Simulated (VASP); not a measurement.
# Li (Fm-3m) in VASP: notebook

The runs below take Li through single point, with r2SCAN0, LDA.

Everything below comes from runs of VASP 6.6.1. Logs are shortened: lines on timing, memory, paths and dates and some standing lists are left out, and cuts for length are marked.

### 1 The crystal as given

Symmetry: Fm-3m, No. 225, cubic system. Conventional cell: a = 4.404 Å, b = 4.404 Å, c = 4.404 Å, α = 90.00°, β = 90.00°, γ = 90.00°. Around Li (site symmetry m-3m) lie 12 Li at 3.11 Å.

This isn't the form of Li at room conditions, which is bcc.

### 2 Single point, r2SCAN0 (the cell as VASP's run set it)

Input file POSCAR:

```
Li
1.0
    3.1140982600      0.0000000000      0.0000000000
    1.5570491300      2.6968882030      0.0000000000
    1.5570491300      0.8989627343      2.5426505820
Li
1
Direct
    0.0000000000      0.0000000000      0.0000000000
```

Input file INCAR.step1:

```
SYSTEM = Li
PREC = Accurate
ENCUT = 520
EDIFF = 1E-5
ISMEAR = 1
SIGMA = 0.1
LREAL = .FALSE.
LASPH = .TRUE.
NELM = 60
ALGO = Normal
ISIF = 2
LWAVE = .TRUE.
LCHARG = .FALSE.
GGA = PE
NBANDS = 8
```

Input file INCAR.step2:

```
SYSTEM = Li
PREC = Accurate
ENCUT = 520
EDIFF = 1E-6
ISMEAR = 1
SIGMA = 0.1
LREAL = .FALSE.
LASPH = .TRUE.
NELM = 60
ALGO = Normal
ISIF = 2
LWAVE = .FALSE.
LCHARG = .FALSE.
METAGGA = R2SCAN
LHFCALC = .TRUE.
AEXX = 0.25
LMIXTAU = .TRUE.
PRECFOCK = Normal
ISTART = 1
NBANDS = 8
```

Input file KPOINTS:

```
Automatic mesh
0
G
  5 5 5
  0 0 0
```

Potentials or basis: VASP PAW PBE potentials, release 64 (Li_sv).

Command:

```bash
cat potpaw_PBE.64/Li_sv/POTCAR > POTCAR
cp INCAR.step1 INCAR
mpirun -np 1 vasp_std > vasp.out
cp INCAR.step2 INCAR
mpirun -np 1 vasp_std > vasp.out
```

OUTCAR:

```text
SYSTEM = Li
   PREC = Accurate
   ENCUT = 520
   EDIFF = 1E-6
   ISMEAR = 1
   LREAL = .FALSE.
   LASPH = .TRUE.
   NELM = 60
   ISIF = 2
   METAGGA = R2SCAN
   LHFCALC = .TRUE.
   AEXX = 0.25
   PRECFOCK = Normal
   ISTART = 1

 ion  position               nearest neighbor table
   1  0.000  0.000  0.000-

  LATTYP: Found a face centered cubic cell.
 ALAT       =     4.4039999938

  Lattice vectors:

 A1 = (   3.1140982600,   0.0000000000,   0.0000000000)
 A2 = (   1.5570491300,   2.6968882030,   0.0000000000)
 A3 = (   1.5570491300,   0.8989627343,   2.5426505820)

Analysis of symmetry for initial positions (statically):
=====================================================================
 Subroutine PRICEL returns:
 Original cell was already a primitive cell.

 Routine SETGRP: Setting up the symmetry group for a
 face centered cubic supercell.

 Subroutine GETGRP returns: Found 48 space group operations
 (whereof 48 operations were pure point group operations)
 out of a pool of 48 trial point group operations.

The static configuration has the point symmetry O_h .

Analysis of symmetry for dynamics (positions and initial velocities):
=====================================================================
 Subroutine PRICEL returns:
 Original cell was already a primitive cell.

 Routine SETGRP: Setting up the symmetry group for a
 face centered cubic supercell.

 Subroutine GETGRP returns: Found 48 space group operations
 (whereof 48 operations were pure point group operations)
 out of a pool of 48 trial point group operations.

The dynamic configuration has the point symmetry O_h .

 Subroutine INISYM returns: Found 48 space group operations
 (whereof 48 operations are pure point group operations),
 and found     1 'primitive' translations

----------------------------------------------------------------------------------------

                                     Primitive cell

  volume of cell :      21.3541

  direct lattice vectors                    reciprocal lattice vectors
     3.114098260  0.000000000  0.000000000     0.321120246 -0.185398861 -0.131096792
     1.557049130  2.696888203  0.000000000     0.000000000  0.370797721 -0.131096792
     1.557049130  0.898962734  2.542650582     0.000000000  0.000000000  0.393290375

  length of vectors
     3.114098260  3.114098260  3.114098260     0.393290375  0.393290375  0.393290375

  position of ions in fractional coordinates (direct lattice)
     0.000000000  0.000000000  0.000000000

  ion indices of the primitive-cell ions
   primitive index   ion index
                 1           1

----------------------------------------------------------------------------------------

 KPOINTS: Automatic mesh

Automatic generation of k-mesh.
 Grid dimensions read from file:
 generate k-points for:    5    5    5

 Generating k-lattice:

  Cartesian coordinates                     Fractional coordinates (reciprocal lattice)
     0.064224049 -0.037079772 -0.026219358     0.200000000  0.000000000  0.000000000
     0.000000000  0.074159544 -0.026219358     0.000000000  0.200000000 -0.000000000
     0.000000000  0.000000000  0.078658075     0.000000000  0.000000000  0.200000000

  Length of vectors
     0.078658075  0.078658075  0.078658075

  Shift w.r.t. Gamma in fractional coordinates (k-lattice)
     0.000000000  0.000000000  0.000000000

 Subroutine IBZKPT returns following result:
 ===========================================

 Found     10 irreducible k-points:

 Following reciprocal coordinates:
            Coordinates               Weight
  0.000000  0.000000  0.000000      1.000000
  0.200000 -0.000000 -0.000000      8.000000
  0.400000  0.000000 -0.000000      8.000000
  0.200000  0.200000  0.000000      6.000000
  0.400000  0.200000  0.000000     24.000000
 -0.400000  0.200000  0.000000     24.000000
 -0.200000  0.200000  0.000000     12.000000
  0.400000  0.400000  0.000000      6.000000
 -0.400000  0.400000 -0.000000     12.000000
 -0.400000  0.400000  0.200000     24.000000
   k-points           NKPTS =     10   k-points in BZ     NKDIM =    125   number of bands    NBANDS=      8
   number of dos      NEDOS =    301   number of ions     NIONS =      1
   total plane-waves  NPLWV =  13824
   dimension x,y,z NGX =    24 NGY =   24 NGZ =   24
   dimension x,y,z NGXF=    48 NGYF=   48 NGZF=   48
   ions per type =               1
   NGX,Y,Z   is equivalent  to a cutoff of  12.81, 12.81, 12.81 a.u.
   NGXF,Y,Z  is equivalent  to a cutoff of  25.62, 25.62, 25.62 a.u.
 SYSTEM =  Li
   PREC   = accura    normal or accurate (medium, high low for compatibility)
   ISTART =      1    job   : 0-new  1-cont  2-samecut
   ICHARG =      0    charge: 1-file 2-atom 10-const
   ISPIN  =      1    spin polarized calculation?
   LNONCOLLINEAR =      F non collinear calculations
   LSORBIT =      F    spin-orbit coupling
   LASPH  =      T    aspherical Exc in radial PAW
   ENCUT  =  520.0 eV  38.22 Ry    6.18 a.u.   5.79  5.79  5.79*2*pi/ulx,y,z
   NELM   =     60;   NELMIN=  2; NELMDL=  0     # of ELM steps
   EDIFF  = 0.1E-05   stopping-criterion for ELM
   LREAL  =      F    real-space projection
   EDIFFG = 0.1E-04   stopping-criterion for IOM
   NSW    =      0    number of steps for IOM
   IBRION =     -1    ionic relax: 0-MD 1-quasi-New 2-CG
   NFREE  =      0    steps in history (QN), initial steepest desc. (CG)
   ISIF   =      2    stress and relaxation
   ISYM   =      3    0-nonsym 1-usesym 2-fastsym
   POTIM  = 0.5000    time-step for ionic-motion
   TEBEG  =    0.0;   TEEND  =   0.0 temperature during run
   PSTRESS=    0.0 pullay stress
   NELECT =       3.0000    total number of electrons
   NUPDOWN=      -1.0000    fix difference up-down
   EMIN   =  10.00;   EMAX   =-10.00  energy-range for DOS
   EFERMI =   0.00;   METHOD = LEGACY
   ISMEAR =     1;   SIGMA  =   0.10  broadening in eV -4-tet -1-fermi 0-gaus
   EFERMI_NEDOS =   21; number of points for ismear=-14 and -15
   IALGO  =     38    algorithm
   IMIX   =      1    mixing-type and parameters
     AMIX     =   0.40;   BMIX     =  1.00
     AMIX_MAG =   1.60;   BMIX_MAG =  1.00
  volume/ion in A,a.u.               =      21.35       144.10
  Fermi-wavevector in a.u.,A,eV,Ry     =   0.851049  1.608250  9.854489  0.724285
  Thomas-Fermi vector in A             =   1.967122
   LORBIT       =      0    0 simple, 1 ext, 2 COOP (PROOUT), +10 PAW based schemes
   METAGGA = R2SCAN    functional components
   LHFCALC =     T    Hartree Fock is set to
   PRECFOCK=normal    Normal, Fast or Accurate (Low or Medium for compatibility)
   ENCUT4O =  -1.0   cutoff for four orbital integrals eV
   NKREDX  =     1    reduce k-point grid by
   NKREDY  =     1    reduce k-point grid by
   NKREDZ  =     1    reduce k-point grid by
   AEXX    =    0.2500 exact exchange contribution
   HFSCREEN=    0.0000 screening length (either q_TF or 0.3 A-1)
   HFSCREENC=   0.0000 screening length for correlation (either q_TF or 0.3 A-1)
   ENCUTFOCK=  -1.0 apply spherical cutoff to Coloumb kernel
   IVDW    =     0    specifies the selected vdW correction
   LEPSILON=     F    determine dielectric tensor
   LRPA    =     F    only Hartree local field effects (RPA)
 non-spin polarized calculation
 Methfessel and Paxton  Order N= 1 SIGMA  =   0.10
  energy-cutoff  :      520.00
  volume of cell :       21.35
 maximum number of plane-waves:       589
  NGX = 18; NGY = 18; NGZ = 18

 number of electron       3.0000005 magnetization

 Free energy of the ion-electron system (eV)
  ---------------------------------------------------
  ext. energy  EPLUGINS =         0.00000000
  ---------------------------------------------------
  free energy    TOTEN  =        -2.57053007 eV

  energy without entropy =       -2.56921551  energy(sigma->0) =       -2.57009189

 E-fermi :   0.7368     XC(G=0):  -5.6548

 val. band max:        0.7268782068   @ k =   0.4000   0.4000   0.0000
 cond. band min:       1.6919989770   @ k =  -0.4000   0.2000   0.0000
 fundamental gap:      0.9651207702
 Fermi energy:         0.7367788677

 k-point     1 :       0.0000    0.0000    0.0000
  band No.  band energies     occupation
      1     -51.3125      2.00000
      2      -4.3705      2.00000
      3      16.3912      0.00000
      4      16.3912      0.00000
      5      16.3923      0.00000
      6      19.6408      0.00000
      7      19.6408      0.00000
      8      19.6409      0.00000

 k-point     2 :       0.2000   -0.0000   -0.0000
  band No.  band energies     occupation
      1     -51.3069      2.00000
      2      -3.4692      2.00000
      3      11.0453      0.00000
      4      15.2604      0.00000
      5      15.2612      0.00000
      6      19.4062      0.00000
      7      20.8748      0.00000
      8      20.8752      0.00000

 k-point     3 :       0.4000    0.0000   -0.0000
  band No.  band energies     occupation
      1     -51.2983      2.00000
      2      -0.8101      2.00000
      3       5.3544      0.00000
      4      14.5932      0.00000
      5      14.5940      0.00000
      6      18.3996      0.00000
      7      18.3997      0.00000
      8      18.9432      0.00000

 k-point     4 :       0.2000    0.2000    0.0000
  band No.  band energies     occupation
      1     -51.3052      2.00000
      2      -3.1597      2.00000
      3      12.8390      0.00000
      4      12.8394      0.00000
      5      14.9644      0.00000
      6      15.5540      0.00000
      7      16.9358      0.00000
      8      24.8833      0.00000

 k-point     5 :       0.4000    0.2000    0.0000
  band No.  band energies     occupation
      1     -51.2978      2.00000
      2      -0.9899      2.00000
      3       7.5298      0.00000
      4      11.9171      0.00000
      5      12.1752      0.00000
      6      15.5676      0.00000
      7      19.1215      0.00000
      8      23.5186      0.00000

 k-point     6 :      -0.4000    0.2000    0.0000
  band No.  band energies     occupation
      1     -51.2951      2.00000
      2       1.6920     -0.00000
      3       4.4695      0.00000
      4      10.3838      0.00000
      5      12.7722      0.00000
      6      16.2056      0.00000
      7      21.4400      0.00000
      8      23.2943      0.00000

 k-point     7 :      -0.2000    0.2000    0.0000
  band No.  band energies     occupation
      1     -51.3005      2.00000
      2      -1.9042      2.00000
      3       8.6730      0.00000
      4      10.8148      0.00000
      5      15.1285      0.00000
      6      18.0744      0.00000
      7      20.7936      0.00000
      8      20.9510      0.00000

 k-point     8 :       0.4000    0.4000    0.0000
  band No.  band energies     occupation
      1     -51.2942      2.00000
      2       0.7269      1.16667
      3       7.9523      0.00000
      4      10.3978      0.00000
      5      10.3982      0.00000
      6      12.3770      0.00000
      7      16.8399      0.00000
      8      30.3084      0.00000

 k-point     9 :      -0.4000    0.4000   -0.0000
  band No.  band energies     occupation
      1     -51.2927      2.00000
      2       3.4036      0.00000
      3       5.0917      0.00000
      4       7.6758      0.00000
      5      10.7013      0.00000
      6      14.9933      0.00000
      7      18.8347      0.00000
      8      27.6043      0.00000

 k-point    10 :      -0.4000    0.4000    0.2000
  band No.  band energies     occupation
      1     -51.2935      2.00000
      2       2.2984     -0.00000
      3       6.0945      0.00000
      4       7.6484      0.00000
      5      10.6005      0.00000
      6      18.3003      0.00000
      7      19.1154      0.00000
      8      23.1086      0.00000

------------------------ aborting loop because EDIFF is reached ----------------------------------------

  FORCE on cell =-STRESS in cart. coord.  units (eV):
  Direction    XX          YY          ZZ          XY          YZ          ZX
  --------------------------------------------------------------------------------------
  -------------------------------------------------------------------------------------
  Total       -0.0671015     -0.0671015     -0.0671015     -0.0000000      0.0000000      0.0000000
  in kB       -5.0345540     -5.0345540     -5.0345540     -0.0000000      0.0000000      0.0000000
  external PRESSURE =      -5.0345540 kB  Pullay stress =       0.0000000 kB

 VOLUME and BASIS-vectors are now :
 -----------------------------------------------------------------------------
  energy-cutoff  :      520.00
  volume of cell :       21.35
      direct lattice vectors                 reciprocal lattice vectors
     3.114098260  0.000000000  0.000000000     0.321120246 -0.185398861 -0.131096792
     1.557049130  2.696888203  0.000000000     0.000000000  0.370797721 -0.131096792
     1.557049130  0.898962734  2.542650582     0.000000000  0.000000000  0.393290375

 POSITION                                       TOTAL-FORCE (eV/Angst)
 -----------------------------------------------------------------------------------
      0.00000      0.00000      0.00000        -0.000000      0.000000      0.000000
 -----------------------------------------------------------------------------------
    total drift:                               -0.000000     -0.000000     -0.000000

  FREE ENERGIE OF THE ION-ELECTRON SYSTEM (eV)
  ---------------------------------------------------
  free  energy   TOTEN  =        -2.5705300733 eV

  energy  without entropy=       -2.5692155132  energy(sigma->0) =       -2.57009189
```

Wall time 59 s (1 thread of AMD EPYC 7R13 (Zen 3), shared host); peak memory 0.1 GiB.

What came out:

- Free energy: -2.5705 eV
- Band gap on the k mesh: none (metal or under the smearing width)

Caveat: the k mesh is coarse (spacing up to 0.49 Å⁻¹), so the values aren't converged, least of all with exact exchange; the cutoff is under 1.25 times the usual one of these potentials, so pressure, stress and relaxed cells hold a basis-set (Pulay) error; the PAW data sets were made with another functional, which shifts forces and pressure a little.

### 3 Single point, LDA

Input file INCAR:

```
SYSTEM = Li
PREC = Accurate
ENCUT = 520
EDIFF = 1E-6
ISMEAR = -1
SIGMA = 0.05
LREAL = .False.
LASPH = .True.
NELM = 100
ALGO = Normal
ISIF = 2
LWAVE = .False.
LCHARG = .False.
GGA = CA
NBANDS = 8
```

Input file KPOINTS:

```
regular mesh
0
Gamma
  10 10 10
  0 0 0
```

Input file POSCAR:

```
Li
1.0
    0.0000000000      2.2020000000      2.2020000000
    2.2020000000      0.0000000000      2.2020000000
    2.2020000000      2.2020000000      0.0000000000
Li
1
Direct
    0.0000000000      0.0000000000      0.0000000000
```

Potentials or basis: VASP PAW LDA potentials, release 64 (Li_sv).

Command:

```bash
cat potpaw_LDA.64/Li_sv/POTCAR > POTCAR
mpirun -np 1 vasp_std > vasp.out
```

Run time: 2 s. Hardware: 1 thread of Intel Xeon 6975P-C (Granite Rapids), shared host; peak memory 0.11 GiB.

It converged, with:

| Item | Value |
| --- | --- |
| Free energy | -2.0366 eV |
| Band gap on the k mesh | none (metal or under the smearing width) |

Levels at points of the mesh, in eV from the Fermi level:
```
           k point  band 1  band 2  band 3  band 4  band 5  band 6  band 7
(0.00, 0.00, 0.00)  -45.67   -3.38   13.65   13.65   13.65   17.70   17.70
(0.50, 0.00, 0.00)  -45.65    0.05    2.85   12.02   12.02   16.12   16.12
(0.50, 0.50, 0.00)  -45.65    1.51    4.63    8.08    8.08   10.40   14.70
```

Caveat: the cutoff is under 1.25 times the usual one of these potentials, so pressure, stress and relaxed cells hold a basis-set (Pulay) error.
